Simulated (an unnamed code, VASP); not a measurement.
# AlN: VASP beside the unnamed code, part 2 of 2

Wanted: the spread between two codes on one cell, functional and k mesh. The cell is taken from a series of runs on this material, whose earlier steps may have relaxed, scaled, displaced or heated it; both programs get it as it stands.

VASP 6.6.1 and the unnamed code, in part a development build.

So far: The starting structure; the unnamed code: single point, HSE06.

## Step 3: VASP: single point, HSE06

Level of this step: HSE06; plane waves and PAW (Al, N) (VASP).

The same cell, functional and mesh now go to VASP, with its own data sets.

Lines of VASP's logs that name or quote its potential files are left out.

The run reads the wave functions of an earlier VASP run, which isn't shown here.

Contents of INCAR:

```
SYSTEM = AlN
PREC = Accurate
ENCUT = 520
EDIFF = 1E-06
NELM = 100
ISMEAR = 0
SIGMA = 0.01
LREAL = .FALSE.
ALGO = Normal
LHFCALC = .TRUE.
AEXX = 0.25
GGA = PE
HFSCREEN = 0.208
LASPH = .TRUE.
NBANDS = 14
PRECFOCK = Fast
LORBIT = 11
LWAVE = .FALSE.
LCHARG = .FALSE.
KPAR = 4
ISIF = 2
```

Contents of POSCAR:

```
AlN
1.0
    3.1130000000      0.0000000000      0.0000000000
   -1.5565000000      2.6959370820      0.0000000000
    0.0000000000      0.0000000000      4.9810000000
Al N
2 2
Direct
    0.6666666667      0.3333333333      0.4990073174
    0.3333333333      0.6666666667      0.9990073174
    0.6666666667      0.3333333333      0.8809926826
    0.3333333333      0.6666666667      0.3809926826
```

Contents of KPOINTS:

```
Automatic mesh
0
Gamma
5 5 3
0 0 0
```

Potentials, in the order of the species: Al and N (PBE family, release 64).

The run is started by

```console
$ mpirun -np 4 vasp_std
```

Numbers of over 12 decimals in the logs are rounded to 6 here.

Output:

```text
[banner, memory and clock lines left out]
running    4 mpi-ranks, on    1 nodes
 distrk:  each k-point on    1 cores,    4 groups
 distr:  one band on    1 cores,    1 groups

 POSCAR found type information on POSCAR AlN
 POSCAR found :  2 types and       4 ions
 LDA part: xc-table for (Slater+PW92), standard interpolation
 found WAVECAR, reading the header
 POSCAR, INCAR and KPOINTS ok, starting setup
 FFT: planning ... GRIDC
 FFT: planning ... GRID_SOFT
 FFT: planning ... GRID
 reading WAVECAR
 the WAVECAR file was read successfully
 initial charge from wavefunction
 entering main loop
       N       E                     dE             d eps       ncg     rms          rms(c)
DAV:   1    -0.348831988411E+02   -0.34883E+02   -0.91769E-01   406   0.673E+00    0.125E+01
DAV:   2    -0.348888752890E+02   -0.56764E-02   -0.12450E-02   352   0.897E-01    0.816E+00
DAV:   3    -0.348877510094E+02    0.11243E-02   -0.31117E-04   358   0.169E-01    0.488E+00
DAV:   4    -0.348873336737E+02    0.41734E-03   -0.11340E-04   370   0.816E-02    0.287E+00
DAV:   5    -0.348872039725E+02    0.12970E-03   -0.35216E-05   364   0.455E-02    0.166E+00
DAV:   6    -0.348871592442E+02    0.44728E-04   -0.99311E-06   400   0.280E-02    0.953E-01
DAV:   7    -0.348871444917E+02    0.14752E-04   -0.37974E-06   364   0.183E-02    0.550E-01
DAV:   8    -0.348871399936E+02    0.44981E-05   -0.11253E-06   242   0.104E-02    0.323E-01
DAV:   9    -0.348871386561E+02    0.13375E-05   -0.65598E-07   260   0.767E-03    0.184E-01
DAV:  10    -0.348871384257E+02    0.23047E-06   -0.22714E-07   236   0.427E-03
   1 F= -.34887138E+02 E0= -.34887138E+02  d E =-.156994E-67
```

Parts of OUTCAR (step 3):

```text
ion  position               nearest neighbor table
   1  0.667  0.333  0.499-   4 1.89   4 1.89   4 1.89   3 1.90   2 3.07   2 3.07   2 3.07   2 3.07
                             2 3.07   2 3.07
   2  0.333  0.667  0.999-   3 1.89   3 1.89   3 1.89   4 1.90   1 3.07   1 3.07   1 3.07   1 3.07
                             1 3.07   1 3.07
   3  0.667  0.333  0.881-   2 1.89   2 1.89   2 1.89   1 1.90
   4  0.333  0.667  0.381-   1 1.89   1 1.89   1 1.89   2 1.90

  LATTYP: Found a hexagonal cell.
 ALAT       =     3.1130000000
 C/A-ratio  =     1.6000642467

 Subroutine GETGRP returns: Found 12 space group operations
 (whereof  6 operations were pure point group operations)

The static configuration has the point symmetry C_3v.
 The point group associated with its full space group is C_6v.

 Found     10 irreducible k-points:

   k-points           NKPTS =     10   k-points in BZ     NKDIM =     75   number of bands    NBANDS=     14

   dimension x,y,z NGX =    24 NGY =   24 NGZ =   40
   dimension x,y,z NGXF=    48 NGYF=   48 NGZF=   80

   ENCUT  =  520.0 eV  38.22 Ry    6.18 a.u.   5.79  5.79  9.26*2*pi/ulx,y,z

   NELECT =      16.0000    total number of electrons

 k-points in reciprocal lattice and weights: Automatic mesh
   0.00000000  0.00000000  0.00000000       0.013
   0.20000000 -0.00000000  0.00000000       0.080
   0.40000000  0.00000000  0.00000000       0.080
   0.20000000  0.20000000  0.00000000       0.080
   0.40000000  0.20000000  0.00000000       0.080
   0.00000000  0.00000000  0.33333333       0.027
   0.20000000 -0.00000000  0.33333333       0.160
   0.40000000  0.00000000  0.33333333       0.160
   0.20000000  0.20000000  0.33333333       0.160
   0.40000000  0.20000000  0.33333333       0.160

  exchange ACFDT corr.  =         0.00000000  see jH, gK, PRB 81, 115126

 average (electrostatic) potential at core
       1 -67.7304       2 -67.7304       3 -54.9027       4 -54.9027

 E-fermi :   5.3699

 k-point     1 :       0.0000    0.0000    0.0000
  band No.  band energies     occupation
    ...
      4       4.2760      2.00000
      5       4.2760      2.00000
      6       5.0025      2.00000
      7       5.0025      2.00000
      8       5.2488      2.00000
      9      10.7894      0.00000
     10      13.3452      0.00000
     11      17.7011      0.00000
     12      17.9831      0.00000
     13      17.9831      0.00000
    ...

 k-point     2 :       0.2000   -0.0000    0.0000
  band No.  band energies     occupation
    ...
      4       2.2619      2.00000
      5       3.2206      2.00000
      6       3.7117      2.00000
      7       4.8626      2.00000
      8       4.9602      2.00000
      9      12.4672      0.00000
     10      14.5531      0.00000
     11      15.5148      0.00000
     12      16.6039      0.00000
     13      18.8582      0.00000
    ...

 k-point     3 :       0.4000    0.0000    0.0000
  band No.  band energies     occupation
    ...
      4       0.9899      2.00000
      5       1.1193      2.00000
      6       3.0336      2.00000
      7       3.8319      2.00000
      8       4.5293      2.00000
      9      12.5977      0.00000
     10      12.7616      0.00000
     11      14.8820      0.00000
     12      17.2583      0.00000
     13      17.9081      0.00000
    ...

  Total       -0.4852681     -0.4852681     -0.4188318      0.0000000      0.0000000      0.0000000
  in kB      -18.5988857    -18.5988857    -16.0525806      0.0000000      0.0000000      0.0000000
  external PRESSURE =     -17.7501173 kB  Pullay stress =       0.0000000 kB

  energy-cutoff  :      520.00
  volume of cell :       41.80
      direct lattice vectors                 reciprocal lattice vectors
     3.113000000  0.000000000  0.000000000     0.321233537  0.185464269  0.000000000
    -1.556500000  2.695937082  0.000000000     0.000000000  0.370928538  0.000000000
     0.000000000  0.000000000  4.981000000     0.000000000  0.000000000  0.200762899

 POSITION                                       TOTAL-FORCE (eV/Angst)
 -----------------------------------------------------------------------------------
      1.55650      0.89865      2.48556        -0.000000     -0.000000      0.000350
     -0.00000      1.79729      4.97606         0.000000      0.000000      0.000350
      1.55650      0.89865      4.38822        -0.000000      0.000000     -0.000350
     -0.00000      1.79729      1.89772         0.000000      0.000000     -0.000350
 -----------------------------------------------------------------------------------
    total drift:                                0.000000     -0.000000      0.000181

  FREE ENERGIE OF THE ION-ELECTRON SYSTEM (eV)
  ---------------------------------------------------
  free  energy   TOTEN  =       -34.8871384257 eV

  energy  without entropy=      -34.8871384257  energy(sigma->0) =      -34.88713843

 total charge
# of ion       s       p       d       tot
------------------------------------------
    1        0.420   0.455   0.000   0.875
    2        0.420   0.455   0.000   0.875
    3        1.222   2.652   0.000   3.874
    4        1.222   2.652   0.000   3.874
--------------------------------------------------
tot          3.283   6.215   0.000   9.498

[... 3 further parts left out ...]
```

The run ends at a pressure of -1.78 GPa, with forces up to 3.5e-4 eV/Å.

## Step 4: Differences

Known differences besides the potentials themselves: exact exchange at q = 0 is treated differently, which shows on coarse meshes; VASP keeps PBE cores, the unnamed code makes them for the functional; fixed occupations in the unnamed code, narrow Gaussian smearing in VASP; the cutoff is 420 eV in the unnamed code and 520 eV in VASP; VASP takes a coarser grid for exact exchange (PRECFOCK = Fast). Total energies have different zeros and are not compared.

Compared:

| quantity | unnamed code | VASP | difference |
| --- | --- | --- | --- |
| gap on the k mesh (eV) | 5.549 | 5.541 | +0.008 |

A gap on the mesh is an upper bound, since the band edges may lie between its points.

## Step 5: What came out

| Quantity | Value |
| --- | --- |
| difference in gap on the k mesh (single point, HSE06) | 0.0080 eV |

What this shows: The difference in gap on the k mesh is 0.0080 eV (single point, HSE06), within the 0.08 eV picked in this series as the mark of a large difference. Such differences can come from data sets, numerical settings and the points named under the comparisons, not from the functional's error against experiment.

[Lines on the potential files, build, host, timing and source positions are cut from VASP's logs without a mark.]

[Logs are printed without paths, hosts, clocks, repeated set-up lines and the standing remarks that a program may print on its own settings, such as how far it seeks lower states.]

[Hosts, paths, dates, database ids (printed as entryN), source tags and the programs' standing remarks are cut or masked in the printed files.]

[VASP runs that did not converge can be left out without a line of their own.]
